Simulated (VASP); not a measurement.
# O (Imma) in VASP: single point with PBE

Aim: the single point of O with PBE.

Program: VASP 6.6.1. These are calculated values, not measurements. Logs are shortened: lines on timing, memory, paths and dates and some standing lists are left out, and cuts for length are marked.

### 1 The cell of the first run

It takes space group Imma (No. 74, orthorhombic). The conventional cell has a = 3.070 Å, b = 3.070 Å, c = 4.342 Å, α = 90.00°, β = 90.00°, γ = 90.00°. Within 2.2 Å of O (site symmetry mm2) lie 4 O at 1.69 to 2.12 Å.

### 2 Single point, PBE (one atom moved)

Contents of INCAR:

```
SYSTEM = O
PREC     = Accurate       ! precision mode
ENCUT    = 520            ! plane-wave cutoff, eV
EDIFF    = 1E-7           ! SCF threshold, eV
ISMEAR   = 0              ! smearing method
SIGMA    = 0.1            ! smearing width, eV
LREAL    = .FALSE.        ! projectors in reciprocal space
LASPH    = .TRUE.         ! aspherical terms in the spheres
NELM     = 100            ! most SCF steps
ALGO     = Normal         ! electronic algorithm
ISIF     = 2              ! what is computed and relaxed
LWAVE    = .FALSE.        ! write WAVECAR
LCHARG   = .FALSE.        ! write CHGCAR
GGA      = PE             ! functional
NBANDS   = 13             ! bands
```

Contents of KPOINTS:

```
Automatic mesh
0
G
  14 14 14
  0 0 0
```

Contents of POSCAR:

```
O
1.0
    0.0000000000      2.1708564400      2.1708564400
    2.1708564400      0.0000000000      2.1708564400
    2.1708564400      2.1708564400      0.0000000000
O
2
Direct
    0.2500000000      0.2500000000      0.2500000000
    0.0863714415      0.0863714415     -0.0863714415
```

Potentials or basis: VASP PAW PBE potentials, release 64 (O).

Started as:

```bash
$ cat potpaw_PBE.64/O/POTCAR > POTCAR
$ mpirun -np 1 vasp_std > vasp.out
```

OUTCAR:

```text
SYSTEM = O
   PREC = Accurate
   ENCUT = 520
   EDIFF = 1E-7
   ISMEAR = 0
   LREAL = .FALSE.
   LASPH = .TRUE.
   NELM = 100
   ISIF = 2
   GGA = PE

 ion  position               nearest neighbor table
   1  0.250  0.250  0.250-   2 1.69   2 1.69
   2  0.086  0.086  0.914-   1 1.69   1 1.69

  LATTYP: Found a face centered cubic cell.
 ALAT       =     4.3417128800

  Lattice vectors:

 A1 = (   0.0000000000,   2.1708564400,   2.1708564400)
 A2 = (   2.1708564400,   0.0000000000,   2.1708564400)
 A3 = (   2.1708564400,   2.1708564400,   0.0000000000)

Analysis of symmetry for initial positions (statically):
=====================================================================
 Subroutine PRICEL returns:
 Original cell was already a primitive cell.

 Routine SETGRP: Setting up the symmetry group for a
 face centered cubic supercell.

 Subroutine GETGRP returns: Found  8 space group operations
 (whereof  4 operations were pure point group operations)
 out of a pool of 48 trial point group operations.

The static configuration has the point symmetry C_2v.
 The point group associated with its full space group is D_2h.

Analysis of symmetry for dynamics (positions and initial velocities):
=====================================================================
 Subroutine PRICEL returns:
 Original cell was already a primitive cell.

 Routine SETGRP: Setting up the symmetry group for a
 face centered cubic supercell.

 Subroutine GETGRP returns: Found  8 space group operations
 (whereof  4 operations were pure point group operations)
 out of a pool of 48 trial point group operations.

The dynamic configuration has the point symmetry C_2v.
 The point group associated with its full space group is D_2h.

 Subroutine INISYM returns: Found  8 space group operations
 (whereof  4 operations are pure point group operations),
 and found     1 'primitive' translations

----------------------------------------------------------------------------------------

                                     Primitive cell

  volume of cell :      20.4608

  direct lattice vectors                    reciprocal lattice vectors
     0.000000000  2.170856440  2.170856440    -0.230323844  0.230323844  0.230323844
     2.170856440  0.000000000  2.170856440     0.230323844 -0.230323844  0.230323844
     2.170856440  2.170856440  0.000000000     0.230323844  0.230323844 -0.230323844

  length of vectors
     3.070054619  3.070054619  3.070054619     0.398932600  0.398932600  0.398932600

  position of ions in fractional coordinates (direct lattice)
     0.250000000  0.250000000  0.250000000
     0.086371441  0.086371441  0.913628559

  ion indices of the primitive-cell ions
   primitive index   ion index
                 1           1
                 2           2

----------------------------------------------------------------------------------------

 KPOINTS: Automatic mesh

Automatic generation of k-mesh.
 Grid dimensions read from file:
 generate k-points for:   14   14   14

 Generating k-lattice:

  Cartesian coordinates                     Fractional coordinates (reciprocal lattice)
    -0.016451703  0.016451703  0.016451703     0.071428571  0.000000000  0.000000000
     0.016451703 -0.016451703  0.016451703     0.000000000  0.071428571  0.000000000
     0.016451703  0.016451703 -0.016451703     0.000000000  0.000000000  0.071428571

  Length of vectors
     0.028495186  0.028495186  0.028495186

  Shift w.r.t. Gamma in fractional coordinates (k-lattice)
     0.000000000  0.000000000  0.000000000

 Subroutine IBZKPT returns following result:
 ===========================================

 Found    428 irreducible k-points:

 Following reciprocal coordinates:
            Coordinates               Weight
  0.000000  0.000000  0.000000      1.000000
  0.071429  0.000000  0.000000      4.000000
  0.000000  0.000000  0.071429      4.000000
  0.142857  0.000000  0.000000      4.000000
  0.000000  0.000000  0.142857      4.000000
  0.214286  0.000000  0.000000      4.000000
[... 16 lines left out ...]
  0.000000  0.214286  0.071429      8.000000
  0.071429  0.000000  0.214286      8.000000
 [... further k-points ...]
   k-points           NKPTS =    428   k-points in BZ     NKDIM =    428   number of bands    NBANDS=     13
   number of dos      NEDOS =    301   number of ions     NIONS =      2
   total plane-waves  NPLWV =  13824
   dimension x,y,z NGX =    24 NGY =   24 NGZ =   24
   dimension x,y,z NGXF=    48 NGYF=   48 NGZF=   48
   ions per type =               2
   NGX,Y,Z   is equivalent  to a cutoff of  13.00, 13.00, 13.00 a.u.
   NGXF,Y,Z  is equivalent  to a cutoff of  25.99, 25.99, 25.99 a.u.
 SYSTEM =  O
   PREC   = accura    normal or accurate (medium, high low for compatibility)
   ISTART =      0    job   : 0-new  1-cont  2-samecut
   ICHARG =      2    charge: 1-file 2-atom 10-const
   ISPIN  =      1    spin polarized calculation?
   LNONCOLLINEAR =      F non collinear calculations
   LSORBIT =      F    spin-orbit coupling
   LASPH  =      T    aspherical Exc in radial PAW
   ENCUT  =  520.0 eV  38.22 Ry    6.18 a.u.   5.71  5.71  5.71*2*pi/ulx,y,z
   NELM   =    100;   NELMIN=  2; NELMDL= -5     # of ELM steps
   EDIFF  = 0.1E-06   stopping-criterion for ELM
   LREAL  =      F    real-space projection
   EDIFFG = 0.1E-05   stopping-criterion for IOM
   NSW    =      0    number of steps for IOM
   IBRION =     -1    ionic relax: 0-MD 1-quasi-New 2-CG
   NFREE  =      0    steps in history (QN), initial steepest desc. (CG)
   ISIF   =      2    stress and relaxation
   ISYM   =      2    0-nonsym 1-usesym 2-fastsym
   POTIM  = 0.5000    time-step for ionic-motion
   TEBEG  =    0.0;   TEEND  =   0.0 temperature during run
   PSTRESS=    0.0 pullay stress
   NELECT =      12.0000    total number of electrons
   NUPDOWN=      -1.0000    fix difference up-down
   EMIN   =  10.00;   EMAX   =-10.00  energy-range for DOS
   EFERMI =   0.00;   METHOD = LEGACY
   ISMEAR =     0;   SIGMA  =   0.10  broadening in eV -4-tet -1-fermi 0-gaus
   EFERMI_NEDOS =   21; number of points for ismear=-14 and -15
   IALGO  =     38    algorithm
   IMIX   =      4    mixing-type and parameters
     AMIX     =   0.40;   BMIX     =  1.00
     AMIX_MAG =   1.60;   BMIX_MAG =  1.00
  volume/ion in A,a.u.               =      10.23        69.04
  Fermi-wavevector in a.u.,A,eV,Ry     =   1.370337  2.589562 25.549351  1.877824
  Thomas-Fermi vector in A             =   2.496132
   LORBIT       =      0    0 simple, 1 ext, 2 COOP (PROOUT), +10 PAW based schemes
   GGA     = PE    functional components
   LHFCALC =     F    Hartree Fock is set to
   AEXX    =    0.0000 exact exchange contribution
   IVDW    =     0    specifies the selected vdW correction
   LEPSILON=     F    determine dielectric tensor
   LRPA    =     F    only Hartree local field effects (RPA)
 non-spin polarized calculation
 Gauss-broadening in eV      SIGMA  =   0.10
  energy-cutoff  :      520.00
  volume of cell :       20.46
 maximum number of plane-waves:       568
   NGX = 11   NGY = 11   NGZ = 11

 number of electron      11.9999995 magnetization

 Free energy of the ion-electron system (eV)
  ---------------------------------------------------
  ext. energy  EPLUGINS =         0.00000000
  ---------------------------------------------------
  free energy    TOTEN  =        -6.98795820 eV

  energy without entropy =       -6.98327633  energy(sigma->0) =       -6.98561727

 E-fermi :   0.2601     XC(G=0): -10.1209

 val. band max:        0.2540686171   @ k =   0.5000   0.5000   0.0000
 cond. band min:       0.2623707009   @ k =   0.2857   0.1429   0.2143
 fundamental gap:      0.0083020838
 Fermi energy:         0.2600875560

 k-point     1 :       0.0000    0.0000    0.0000
  band No.  band energies     occupation
      1     -21.4588      2.00000
      2     -12.2992      2.00000
      3      -6.1467      2.00000
      4      -2.2408      2.00000
      5      -1.8400      2.00000
      6      -0.7192      2.00000
      7      -0.6963      2.00000
      8       3.1159      0.00000
      9      10.5579      0.00000
     10      22.3983      0.00000
     11      25.1140      0.00000
     12      25.1723      0.00000
     13      25.4165      0.00000

 k-point     2 :       0.0714    0.0000    0.0000
  band No.  band energies     occupation
      1     -21.4143      2.00000
      2     -12.3623      2.00000
      3      -6.1695      2.00000
      4      -2.5491      2.00000
      5      -1.7056      2.00000
      6      -1.0278      2.00000
      7      -0.2921      2.00000
      8       3.1552      0.00000
      9      10.7579      0.00000
     10      22.1052      0.00000
     11      24.2356      0.00000
     12      24.3178      0.00000
     13      25.6133      0.00000

 k-point     3 :       0.0000    0.0000    0.0714
  band No.  band energies     occupation
      1     -21.3871      2.00000
      2     -12.5416      2.00000
      3      -5.9818      2.00000
      4      -2.3401      2.00000
      5      -1.9009      2.00000
      6      -0.6492      2.00000
      7      -0.6254      2.00000
      8       3.1359      0.00000
      9      10.6954      0.00000
     10      22.1912      0.00000
     11      23.9358      0.00000
     12      24.5054      0.00000
     13      25.5897      0.00000
[... 305 lines left out ...]
 k-point    23 :       0.0000    0.2143    0.0714
  band No.  band energies     occupation
      1     -21.1078      2.00000
      2     -12.8838      2.00000
      3      -6.1344      2.00000
      4      -3.5660      2.00000
      5      -1.8778      2.00000
      6      -0.9912      2.00000
      7       0.4039      0.04202
      8       3.3611      0.00000
      9      11.9488      0.00000
     10      19.9404      0.00000
     11      22.4442      0.00000
     12      24.2261      0.00000
     13      26.3032      0.00000

 k-point    24 :       0.0714    0.0000    0.2143
  band No.  band energies     occupation
      1     -20.8785      2.00000
      2     -13.9419      2.00000
      3      -5.0738      2.00000
      4      -3.0400      2.00000
      5      -1.9676      2.00000
      6      -0.7468      2.00000
      7       0.1713      1.79054
      8       3.2214      0.00000
      9      11.4660      0.00000
     10      20.2909      0.00000
     11      22.2576      0.00000
     12      22.4686      0.00000
     13      26.7687      0.00000

 [... further k-points ...]

------------------------ aborting loop because EDIFF is reached ----------------------------------------

  FORCE on cell =-STRESS in cart. coord.  units (eV):
  Direction    XX          YY          ZZ          XY          YZ          ZX
  --------------------------------------------------------------------------------------
  -------------------------------------------------------------------------------------
  Total       -1.3399959     -1.3399959      1.5583992     -3.5287020      0.0000000      0.0000000
  in kB     -104.9278455   -104.9278455    122.0298225   -276.3135967      0.0000000      0.0000000
  external PRESSURE =     -29.2752895 kB  Pullay stress =       0.0000000 kB

 VOLUME and BASIS-vectors are now :
 -----------------------------------------------------------------------------
  energy-cutoff  :      520.00
  volume of cell :       20.46
      direct lattice vectors                 reciprocal lattice vectors
     0.000000000  2.170856440  2.170856440    -0.230323844  0.230323844  0.230323844
     2.170856440  0.000000000  2.170856440     0.230323844 -0.230323844  0.230323844
     2.170856440  2.170856440  0.000000000     0.230323844  0.230323844 -0.230323844

 POSITION                                       TOTAL-FORCE (eV/Angst)
 -----------------------------------------------------------------------------------
      1.08543      1.08543      1.08543         0.000000      0.000000     -1.542412
      2.17086      2.17086      0.37500         0.000000      0.000000      1.542412
 -----------------------------------------------------------------------------------
    total drift:                                0.000000      0.000000     -0.000002

  FREE ENERGIE OF THE ION-ELECTRON SYSTEM (eV)
  ---------------------------------------------------
  free  energy   TOTEN  =        -6.9879581988 eV

  energy  without entropy=       -6.9832763340  energy(sigma->0) =       -6.98561727
```

It took 25 s on 1 thread of Intel Xeon 6975P-C (Granite Rapids), shared host; peak memory 0.19 GiB.

Results:

| Quantity | Value |
| --- | --- |
| Free energy | -6.9880 eV |
| Pressure | -2.9 GPa |
| Largest force | 1.542 eV/Å |
| Band gap on the k mesh | zero (bands 6 and 7 overlap by 1.26 eV) |

Forces in eV/Å, atoms in the order of the input:
```
O    0.000  0.000 -1.542
O    0.000  0.000  1.542
```

Stress tensor (GPa, compression positive):
```
-10.49 -27.63   0.00
-27.63 -10.49   0.00
  0.00   0.00  12.20
```

Caveat: the cell differs from its parent crystal (one atom moved); forces of over 1 eV/Å act on the atoms, so gaps and moduli don't describe the material at rest.
